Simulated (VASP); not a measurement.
# Ti3Sn (Pm-3m) in VASP: notebook

Runs on Ti3Sn. Level: PBEsol. Tasks: single point, relaxation of volume and atoms at fixed shape.

Everything below comes from runs of VASP 6.6.1. Logs are shortened: lines on timing, memory, paths and dates and some standing lists are left out, and cuts for length are marked.

### 1 The cell of the first run

It takes space group Pm-3m (No. 221, cubic). The conventional cell has a = 4.112 Å, b = 4.112 Å, c = 4.112 Å, α = 90.00°, β = 90.00°, γ = 90.00°. Within 3.8 Å of Ti (site symmetry 4/mmm) lie 8 Ti at 2.91 Å and 4 Sn at 2.91 Å. Within 3.8 Å of Sn (site symmetry m-3m) lie 12 Ti at 2.91 Å.

### 2 Single point, PBEsol

INCAR

```
PREC = Accurate
ENCUT = 520
EDIFF = 1E-7
ISMEAR = 1
SIGMA = 0.05
LREAL = F
LASPH = T
NELM = 100
ALGO = Normal
ISIF = 2
LWAVE = F
LCHARG = F
GGA = PS
NBANDS = 33
```

KPOINTS

```
Automatic mesh
0
Gamma
  6 6 6
```

POSCAR

```
Ti3Sn
1.0
    4.1117559021      0.0000000000      0.0000000000
    0.0000000000      4.1117559021      0.0000000000
    0.0000000000      0.0000000000      4.1117559021
Ti Sn
3 1
Direct
    0.5000000000      0.5000000000      0.0000000000
    0.5000000000      0.0000000000      0.5000000000
    0.0000000000      0.5000000000      0.5000000000
    0.0000000000      0.0000000000      0.0000000000
```

Potentials or basis: VASP PAW PBE potentials, release 64 (Ti_sv, Sn_d).

Started as:

```bash
cat potpaw_PBE.64/Ti_sv/POTCAR potpaw_PBE.64/Sn_d/POTCAR > POTCAR
mpirun -np 1 vasp_std > vasp.out
```

OUTCAR:

```text
PREC = Accurate
   ENCUT = 520
   EDIFF = 1E-7
   ISMEAR = 1
   LREAL = F
   LASPH = T
   NELM = 100
   ISIF = 2
   GGA = PS

 ion  position               nearest neighbor table
   1  0.500  0.500  0.000-   2 2.91   3 2.91   4 2.91   2 2.91   3 2.91   2 2.91   4 2.91   2 2.91
                             3 2.91   4 2.91   3 2.91   4 2.91
   2  0.500  0.000  0.500-   1 2.91   3 2.91   4 2.91   1 2.91   4 2.91   1 2.91   3 2.91   1 2.91
                             3 2.91   4 2.91   4 2.91   3 2.91
   3  0.000  0.500  0.500-   1 2.91   2 2.91   4 2.91   1 2.91   4 2.91   2 2.91   4 2.91   4 2.91
                             1 2.91   2 2.91   1 2.91   2 2.91
   4  0.000  0.000  0.000-   1 2.91   2 2.91   3 2.91   2 2.91   3 2.91   1 2.91   3 2.91   3 2.91
                             1 2.91   2 2.91   2 2.91   1 2.91

  LATTYP: Found a simple cubic cell.
 ALAT       =     4.1117559021

  Lattice vectors:

 A1 = (   4.1117559021,   0.0000000000,   0.0000000000)
 A2 = (   0.0000000000,   4.1117559021,   0.0000000000)
 A3 = (   0.0000000000,   0.0000000000,   4.1117559021)

Analysis of symmetry for initial positions (statically):
=====================================================================
 Subroutine PRICEL returns:
 Original cell was already a primitive cell.

 Routine SETGRP: Setting up the symmetry group for a
 simple cubic supercell.

 Subroutine GETGRP returns: Found 48 space group operations
 (whereof 48 operations were pure point group operations)
 out of a pool of 48 trial point group operations.

The static configuration has the point symmetry O_h .

Analysis of symmetry for dynamics (positions and initial velocities):
=====================================================================
 Subroutine PRICEL returns:
 Original cell was already a primitive cell.

 Routine SETGRP: Setting up the symmetry group for a
 simple cubic supercell.

 Subroutine GETGRP returns: Found 48 space group operations
 (whereof 48 operations were pure point group operations)
 out of a pool of 48 trial point group operations.

The dynamic configuration has the point symmetry O_h .

 Subroutine INISYM returns: Found 48 space group operations
 (whereof 48 operations are pure point group operations),
 and found     1 'primitive' translations

----------------------------------------------------------------------------------------

                                     Primitive cell

  volume of cell :      69.5156

  direct lattice vectors                    reciprocal lattice vectors
[... 89 lines left out ...]
   NSW    =      0    number of steps for IOM
   IBRION =     -1    ionic relax: 0-MD 1-quasi-New 2-CG
   NFREE  =      0    steps in history (QN), initial steepest desc. (CG)
   ISIF   =      2    stress and relaxation
   ISYM   =      2    0-nonsym 1-usesym 2-fastsym
   POTIM  = 0.5000    time-step for ionic-motion
   TEBEG  =    0.0;   TEEND  =   0.0 temperature during run
   PSTRESS=    0.0 pullay stress
   NELECT =      50.0000    total number of electrons
   NUPDOWN=      -1.0000    fix difference up-down
   EMIN   =  10.00;   EMAX   =-10.00  energy-range for DOS
   EFERMI =   0.00;   METHOD = LEGACY
   ISMEAR =     1;   SIGMA  =   0.05  broadening in eV -4-tet -1-fermi 0-gaus
   EFERMI_NEDOS =   21; number of points for ismear=-14 and -15
   IALGO  =     38    algorithm
   IMIX   =      4    mixing-type and parameters
     AMIX     =   0.40;   BMIX     =  1.00
     AMIX_MAG =   1.60;   BMIX_MAG =  1.00
  volume/ion in A,a.u.               =      17.38       117.28
  Fermi-wavevector in a.u.,A,eV,Ry     =   1.466800  2.771850 29.272957  2.151502
  Thomas-Fermi vector in A             =   2.582494
   LORBIT       =      0    0 simple, 1 ext, 2 COOP (PROOUT), +10 PAW based schemes
   GGA     = PS    functional components
   LHFCALC =     F    Hartree Fock is set to
   AEXX    =    0.0000 exact exchange contribution
   IVDW    =     0    specifies the selected vdW correction
   LEPSILON=     F    determine dielectric tensor
   LRPA    =     F    only Hartree local field effects (RPA)
 non-spin polarized calculation
 Methfessel and Paxton  Order N= 1 SIGMA  =   0.05
  energy-cutoff  :      520.00
  volume of cell :       69.52
 maximum number of plane-waves:      1891
 NGX is ok and might be reduce to    32
   NGX = 15   NGY = 15   NGZ = 15

 number of electron      50.0000011 magnetization

 Free energy of the ion-electron system (eV)
  ---------------------------------------------------
  ext. energy  EPLUGINS =         0.00000000
  ---------------------------------------------------
  free energy    TOTEN  =       -30.51819639 eV

  energy without entropy =      -30.51619399  energy(sigma->0) =      -30.51752892

 E-fermi :   9.6070     XC(G=0): -11.9198

 val. band max:        9.5995881654   @ k =   0.5000   0.3333   0.3333
 cond. band min:       9.6080337385   @ k =   0.5000   0.1667   0.0000
 fundamental gap:      0.0084455730
 Fermi energy:         9.6069607278

 k-point     1 :       0.0000    0.0000    0.0000
  band No.  band energies     occupation
      1     -46.8733      2.00000
      2     -46.7483      2.00000
      3     -46.7483      2.00000
      4     -23.4158      2.00000
      5     -23.4158      2.00000
      6     -23.4158      2.00000
[... 709 lines left out ...]
     32      11.6369      0.00000
     33      11.6369      0.00000

------------------------ aborting loop because EDIFF is reached ----------------------------------------

  FORCE on cell =-STRESS in cart. coord.  units (eV):
  Direction    XX          YY          ZZ          XY          YZ          ZX
  --------------------------------------------------------------------------------------
  -------------------------------------------------------------------------------------
  Total       -0.0256292     -0.0256292     -0.0256292      0.0000000     -0.0000000      0.0000000
  in kB       -0.5906952     -0.5906952     -0.5906952      0.0000000     -0.0000000      0.0000000
  external PRESSURE =      -0.5906952 kB  Pullay stress =       0.0000000 kB

 VOLUME and BASIS-vectors are now :
 -----------------------------------------------------------------------------
  energy-cutoff  :      520.00
  volume of cell :       69.52
      direct lattice vectors                 reciprocal lattice vectors
     4.111755902  0.000000000  0.000000000     0.243205099  0.000000000  0.000000000
     0.000000000  4.111755902  0.000000000     0.000000000  0.243205099  0.000000000
     0.000000000  0.000000000  4.111755902     0.000000000  0.000000000  0.243205099

 POSITION                                       TOTAL-FORCE (eV/Angst)
 -----------------------------------------------------------------------------------
      2.05588      2.05588      0.00000         0.000000      0.000000      0.000000
      2.05588      0.00000      2.05588         0.000000      0.000000      0.000000
      0.00000      2.05588      2.05588         0.000000      0.000000      0.000000
      0.00000      0.00000      0.00000         0.000000      0.000000      0.000000
 -----------------------------------------------------------------------------------
    total drift:                                0.000000     -0.000000     -0.000000

  FREE ENERGIE OF THE ION-ELECTRON SYSTEM (eV)
  ---------------------------------------------------
  free  energy   TOTEN  =       -30.5181963862 eV

  energy  without entropy=      -30.5161939925  energy(sigma->0) =      -30.51752892
```

OSZICAR:

```text
N       E                     dE             d eps       ncg     rms          rms(c)
DAV:   1     0.611548501313E+03    0.61155E+03   -0.25188E+04  1320   0.214E+03
DAV:   2     0.494178394942E+02   -0.56213E+03   -0.55059E+03  1328   0.585E+02
DAV:   3    -0.232489285613E+02   -0.72667E+02   -0.70525E+02  1774   0.190E+02
DAV:   4    -0.338969459764E+02   -0.10648E+02   -0.10379E+02  2026   0.579E+01
DAV:   5    -0.343786159868E+02   -0.48167E+00   -0.48102E+00  1919   0.119E+01    0.163E+01
DAV:   6    -0.305609146805E+02    0.38177E+01   -0.17561E+01  1641   0.307E+01    0.379E+00
DAV:   7    -0.305154323093E+02    0.45482E-01   -0.12211E+00  1888   0.715E+00    0.257E+00
DAV:   8    -0.305135382927E+02    0.18940E-02   -0.15409E-01  1843   0.310E+00    0.898E-01
DAV:   9    -0.305177848051E+02   -0.42465E-02   -0.33603E-02  1854   0.125E+00    0.349E-01
DAV:  10    -0.305180944129E+02   -0.30961E-03   -0.97353E-03  1834   0.690E-01    0.779E-02
DAV:  11    -0.305182059060E+02   -0.11149E-03   -0.39699E-04  1760   0.152E-01    0.411E-02
DAV:  12    -0.305181951717E+02    0.10734E-04   -0.11304E-04  1946   0.629E-02    0.111E-02
DAV:  13    -0.305181956506E+02   -0.47886E-06   -0.92235E-06  1999   0.188E-02    0.335E-03
DAV:  14    -0.305181962942E+02   -0.64366E-06   -0.82959E-07  1396   0.639E-03    0.114E-03
DAV:  15    -0.305181963862E+02   -0.91946E-07   -0.37585E-07  1282   0.449E-03
   1 F= -.30518196E+02 E0= -.30517529E+02  d E =-.200239E-02
```

stdout:

```text
POSCAR found type information on POSCAR TiSn
 POSCAR found :  2 types and       4 ions
 scaLAPACK will be used
 -----------------------------------------------------------------------------
|                                                                             |
|                                                                             |
|     You enforced a specific xc type in the INCAR file but a different       |
|     I HOPE YOU KNOW WHAT YOU ARE DOING!                                     |
|                                                                             |
 -----------------------------------------------------------------------------

 LDA part: xc-table for (Slater+PW92), standard interpolation
 POSCAR, INCAR and KPOINTS ok, starting setup
 FFT: planning ... GRIDC
 FFT: planning ... GRID_SOFT
 FFT: planning ... GRID
 WAVECAR not read
 entering main loop
```

Run time: 1.8 min. Hardware: 1 thread of AMD EPYC 7R13, shared host; peak memory 0.16 GiB.

What came out:

| Item | Value |
| --- | --- |
| Free energy | -30.5182 eV |
| Pressure | -0.1 GPa |
| Band gap on the k mesh | zero (band 25 reaches 10.14 eV, above the bottom of band 26 at 9.28 eV) |

Caveat: the PAW data sets were made with another functional, which shifts forces and pressure a little; spin-orbit coupling is left out, which moves the levels of the heavy elements.

### 3 Relaxation of volume and atoms at fixed shape, PBEsol

This run uses another cell than the first one, of 17.96 Å³/atom, 1.033 times its volume.

INCAR

```
SYSTEM = Ti3Sn
ALGO     = Normal         ! electronic algorithm
EDIFF    = 1E-6           ! SCF threshold, eV
EDIFFG   = -0.01          ! ionic threshold
ENCUT    = 600            ! plane-wave cutoff, eV
GGA      = PS             ! functional
IBRION   = 2              ! ionic algorithm
ISIF     = 8              ! what is computed and relaxed
ISMEAR   = 1              ! smearing method
LASPH    = .True.         ! aspherical terms in the spheres
LCHARG   = .False.        ! write CHGCAR
LREAL    = .False.        ! projectors in reciprocal space
LWAVE    = .False.        ! write WAVECAR
NELM     = 100            ! most SCF steps
NSW      = 80             ! ionic steps
PREC     = Accurate       ! precision mode
SIGMA    = 0.05           ! smearing width, eV
```

KPOINTS

```
k-points
0
Gamma
  6 6 6
  0 0 0
```

POSCAR

```
Ti3Sn
1.0
    4.1569290000      0.0000000000      0.0000000000
    0.0000000000      4.1569290000      0.0000000000
    0.0000000000      0.0000000000      4.1569290000
Ti Sn
3 1
Direct
    0.5000000000      0.5000000000      0.0000000000
    0.5000000000      0.0000000000      0.5000000000
    0.0000000000      0.5000000000      0.5000000000
    0.0000000000      0.0000000000      0.0000000000
```

Potentials or basis: VASP PAW PBE potentials, release 64 (Ti_sv, Sn_d).

Started as:

```bash
cat potpaw_PBE.64/Ti_sv/POTCAR potpaw_PBE.64/Sn_d/POTCAR > POTCAR
mpirun -np 1 vasp_std > vasp.out
```

Run time: 6.9 min. Hardware: 1 thread of AMD EPYC 7R13, shared host; peak memory 0.21 GiB.

It converged, with:

```
Free energy                            : -30.5193 eV
Relaxed volume                         : 17.37 Å³/atom
Relaxed cell                           : a = 4.111 Å, b = 4.111 Å, c = 4.111 Å, α = 90.00°, β = 90.00°, γ = 90.00°
Space group after relaxing (to 0.05 Å) : Pm-3m (No. 221)
Energy gained by relaxing              : 7.1 meV/atom
Ionic steps                            : 3
Pressure after relaxing                : 0.0 GPa
Band gap on the k mesh                 : zero (band 25 reaches 10.15 eV, above the bottom of band 26 at 9.29 eV)
```

Step by step:
```tsv
step	energy change (eV)	largest force (eV/Å)	pressure (GPa)	volume (Å³)
1	0.0000	0.0000	-3.80	71.83
2	-0.0057	0.0000	4.01	67.49
3	-0.0285	0.0000	0.03	69.47
```

Final structure:
```cif
data_structure
_symmetry_space_group_name_H-M 'P 1'
_symmetry_Int_Tables_number 1
_cell_length_a 4.1109
_cell_length_b 4.1109
_cell_length_c 4.1109
_cell_angle_alpha 90.000
_cell_angle_beta 90.000
_cell_angle_gamma 90.000
_cell_volume 69.47
loop_
_atom_site_label
_atom_site_type_symbol
_atom_site_fract_x
_atom_site_fract_y
_atom_site_fract_z
_atom_site_occupancy
Ti1 Ti 0.50000 0.50000 0.00000 1
Ti2 Ti 0.50000 0.00000 0.50000 1
Ti3 Ti 0.00000 0.50000 0.50000 1
Sn1 Sn 0.00000 0.00000 0.00000 1
```

Levels at points of the mesh, in eV from the Fermi level:
```
           k point  band 23  band 24  band 25  band 26  band 27  band 28
(0.00, 0.00, 0.00)    -1.13    -1.13    -0.32    -0.32    -0.32     1.61
(0.50, 0.00, 0.00)    -0.69    -0.52     0.42     0.42     0.63     0.90
(0.50, 0.50, 0.00)    -0.44    -0.34    -0.34     0.59     0.59     1.41
(0.50, 0.50, 0.50)    -1.97    -1.97     0.54     0.54     0.54     0.72
```

Caveat: the PAW data sets were made with another functional, which shifts forces and pressure a little; spin-orbit coupling is left out, which moves the levels of the heavy elements.
